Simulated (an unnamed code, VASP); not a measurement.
# Si3Ru2 (Pbcn) in two plane-wave programs, part 2 of 2

Aim: how closely do two programs agree when they are given the same cell, functional and k mesh? The structure shown is the start of the unnamed-code relaxation below; VASP solves that cell, so the two are compared at the walk's first step.

VASP 6.6.1 and the unnamed code.

So far: The structure; the unnamed code: relaxation, r2SCAN.

## Step 3: VASP: single point, r2SCAN, start cell

Level of this step: r2SCAN; plane waves and PAW (Si, Ru_pv) (VASP).

The same cell, functional, mesh and smearing now go to VASP, with its own data sets.

Lines of VASP's logs that name or quote its potential files are left out.

INCAR reads:

```
SYSTEM = Si3Ru2
PREC = Accurate
ENCUT = 440
EDIFF = 1E-06
NELM = 120
ISMEAR = -1
SIGMA = 0.01
LREAL = Auto
ALGO = Normal
METAGGA = R2SCAN
LASPH = .TRUE.
NBANDS = 188
LORBIT = 11
LWAVE = .FALSE.
LCHARG = .FALSE.
ISIF = 2
GGA_COMPAT = .FALSE.
EFERMI = MIDGAP
LMIXTAU = .TRUE.
KPAR = 4
```

POSCAR reads:

```
Si3Ru2
1.0
   11.0909620000      0.0000000000      0.0000000000
    0.0000000000      8.9512560000      0.0000000000
    0.0000000000      0.0000000000      5.5426960000
Si Ru
24 16
Direct
    0.3679456750      0.1037899598      0.6036564156
    0.1320543249      0.3962099286      0.1036564156
    0.6320543249      0.1037899598      0.8963435844
    0.8679456750      0.3962099286      0.3963435844
    0.6320543249      0.8962099286      0.3963435844
    0.8679456750      0.6037899598      0.8963435844
    0.3679456750      0.8962099286      0.1036564156
    0.1320543249      0.6037899598      0.6036564156
    0.1796974194      0.0628284176      0.9132322520
    0.3203025806      0.4371714707      0.4132322520
    0.8203025806      0.0628284176      0.5867677480
    0.6796974194      0.4371714707      0.0867677480
    0.8203025806      0.9371714707      0.0867677480
    0.6796974194      0.5628284176      0.5867677480
    0.1796974194      0.9371714707      0.4132322520
    0.3203025806      0.5628284176      0.9132322520
    0.4258791979      0.7055861490      0.5581824711
    0.0741208021      0.7944137393      0.0581824711
    0.5741208021      0.7055861490      0.9418175289
    0.9258791979      0.7944137393      0.4418175289
    0.5741208021      0.2944137393      0.4418175289
    0.9258791979      0.2055861490      0.9418175289
    0.4258791979      0.2944137393      0.0581824711
    0.0741208021      0.2055861490      0.5581824711
    0.5000000000      0.9238151328      0.7500000000
    1.0000000000      0.5761847555      0.2500000000
    0.5000000000      0.0761847555      0.2500000000
    1.0000000000      0.4238151328      0.7500000000
    0.5000000000      0.4601143684      0.7500000000
    1.0000000000      0.0398855200      0.2500000000
    0.5000000000      0.5398855200      0.2500000000
    1.0000000000      0.9601143684      0.7500000000
    0.2544196346      0.3122296189      0.7630525380
    0.2455803653      0.1877702694      0.2630525380
    0.7455803653      0.3122296189      0.7369474620
    0.7544196346      0.1877702694      0.2369474620
    0.7455803653      0.6877702694      0.2369474620
    0.7544196346      0.8122296189      0.7369474620
    0.2544196346      0.6877702694      0.2630525380
    0.2455803653      0.8122296189      0.7630525380
```

KPOINTS reads:

```
Automatic mesh
0
Gamma
3 3 5
0 0 0
```

PAW data sets: Si and Ru_pv (PBE family, release 64).

Run with:

```
> mpirun -np 4 vasp_std
```

Numbers of over 12 decimals in the logs are rounded to 6 here.

Output:

```text
[banner, memory and clock lines left out]
running    4 mpi-ranks, on    1 nodes
[...]
|                                                                             |
|               ----> ADVICE to this user running VASP <----                  |
|                                                                             |
|     You enforced a specific xc type in the INCAR file but a different       |
|     [... a line on the potential file left out ...]
|     I HOPE YOU KNOW WHAT YOU ARE DOING!                                     |
|                                                                             |

 LDA part: xc-table for (None), standard interpolation
 POSCAR, INCAR and KPOINTS ok, starting setup
[...]
entering main loop
       N       E                     dE             d eps       ncg     rms          rms(c)
DAV:   1     0.261447389453E+04    0.26145E+04   -0.16416E+05  5232   0.153E+03
DAV:   2    -0.516299378552E+03   -0.31308E+04   -0.29968E+04  4912   0.448E+02
DAV:   3    -0.730146935277E+03   -0.21385E+03   -0.20864E+03  5568   0.101E+02
DAV:   4    -0.735924195394E+03   -0.57773E+01   -0.57484E+01  5200   0.158E+01
[...]
DAV:  17    -0.642173185529E+03   -0.47188E-04   -0.57386E-05  4856   0.223E-02    0.670E-03
DAV:  18    -0.642173186481E+03   -0.95200E-06   -0.11374E-05  4440   0.112E-02    0.395E-03
DAV:  19    -0.642173187184E+03   -0.70313E-06   -0.37347E-06  4168   0.695E-03
   1 F= -.64217319E+03 E0= -.64217319E+03  d E =-.646464E-16
```

From OUTCAR (step 3):

```text
  Total       -0.4889552     -0.4974240     -0.5466129      0.0000000      0.0000000      0.0000000
  in kB       -1.4236570     -1.4483150     -1.5915349      0.0000000      0.0000000      0.0000000
  external PRESSURE =      -1.4878356 kB  Pullay stress =       0.0000000 kB

 POSITION                                       TOTAL-FORCE (eV/Angst)
 -----------------------------------------------------------------------------------
      4.08087      0.92905      3.34588        -0.007254     -0.005721      0.001126
      1.46461      3.54658      0.57454         0.007254      0.005721      0.001126
      7.01009      0.92905      4.96816         0.007254     -0.005721     -0.001126
      9.62635      3.54658      2.19681        -0.007254      0.005721     -0.001126
      7.01009      8.02220      2.19681         0.007254      0.005721     -0.001126
      9.62635      5.40468      4.96816        -0.007254     -0.005721     -0.001126
      4.08087      8.02220      0.57454        -0.007254      0.005721      0.001126
      1.46461      5.40468      3.34588         0.007254     -0.005721      0.001126
      1.99302      0.56239      5.06177        -0.008477      0.003472     -0.003792
      3.55246      3.91323      2.29042         0.008477     -0.003472     -0.003792
      9.09794      0.56239      3.25228         0.008477      0.003472      0.003792
      7.53850      3.91323      0.48093        -0.008477     -0.003472      0.003792
      9.09794      8.38886      0.48093         0.008477     -0.003472      0.003792
      7.53850      5.03802      3.25228        -0.008477      0.003472      0.003792
[...]
-----------------------------------------------------------------------------------
    total drift:                               -0.001792      0.004296     -0.000000

  FREE ENERGIE OF THE ION-ELECTRON SYSTEM (eV)
  ---------------------------------------------------
  free  energy   TOTEN  =      -642.1731871844 eV

  energy  without entropy=     -642.1731871844  energy(sigma->0) =     -642.17318718

[... 2 further parts left out ...]
[key lines of the parts left out:]
E-fermi :  11.3096
```

The run ends at a pressure of -0.15 GPa, with forces up to 0.040 eV/Å.

## Step 4: Differences

Known differences besides the potentials themselves: VASP keeps PBE cores, the unnamed code makes them for the functional; the data sets hold 352 valence electrons in the unnamed code (on its PAW soft_1 files) and 320 in VASP; the cutoff is 500 eV in the unnamed code and 440 eV in VASP (PREC = Accurate, projectors in real space). Total energies have different zeros and are not compared.

The largest component of a force difference here is 30 meV/Å.

## Step 5: What came out

```json
{"r.m.s. force difference (single point, r2SCAN, start cell)": "7.5 meV/Å"}
```

The r.m.s. force difference is 7.5 meV/Å (single point, r2SCAN, start cell), within the 12 meV/Å picked in this series as the mark of a large difference. The data sets hold unlike numbers of valence electrons (352 in the unnamed code and 320 in VASP), so part of the differences may come from the potentials. Such differences can come from data sets, numerical settings and the points named under the comparisons, not from the functional's error against experiment.

[Lines on the potential files, build, host, timing and source positions are cut from VASP's logs without a mark.]

[Logs are printed without paths, hosts, clocks, repeated set-up lines and the standing remarks that a program may print on its own settings, such as how far it seeks lower states.]

[Hosts, paths, dates, database ids (printed as entryN), source tags and the programs' standing remarks are cut or masked in the printed files.]

[VASP runs that did not converge can be left out without a line of their own.]
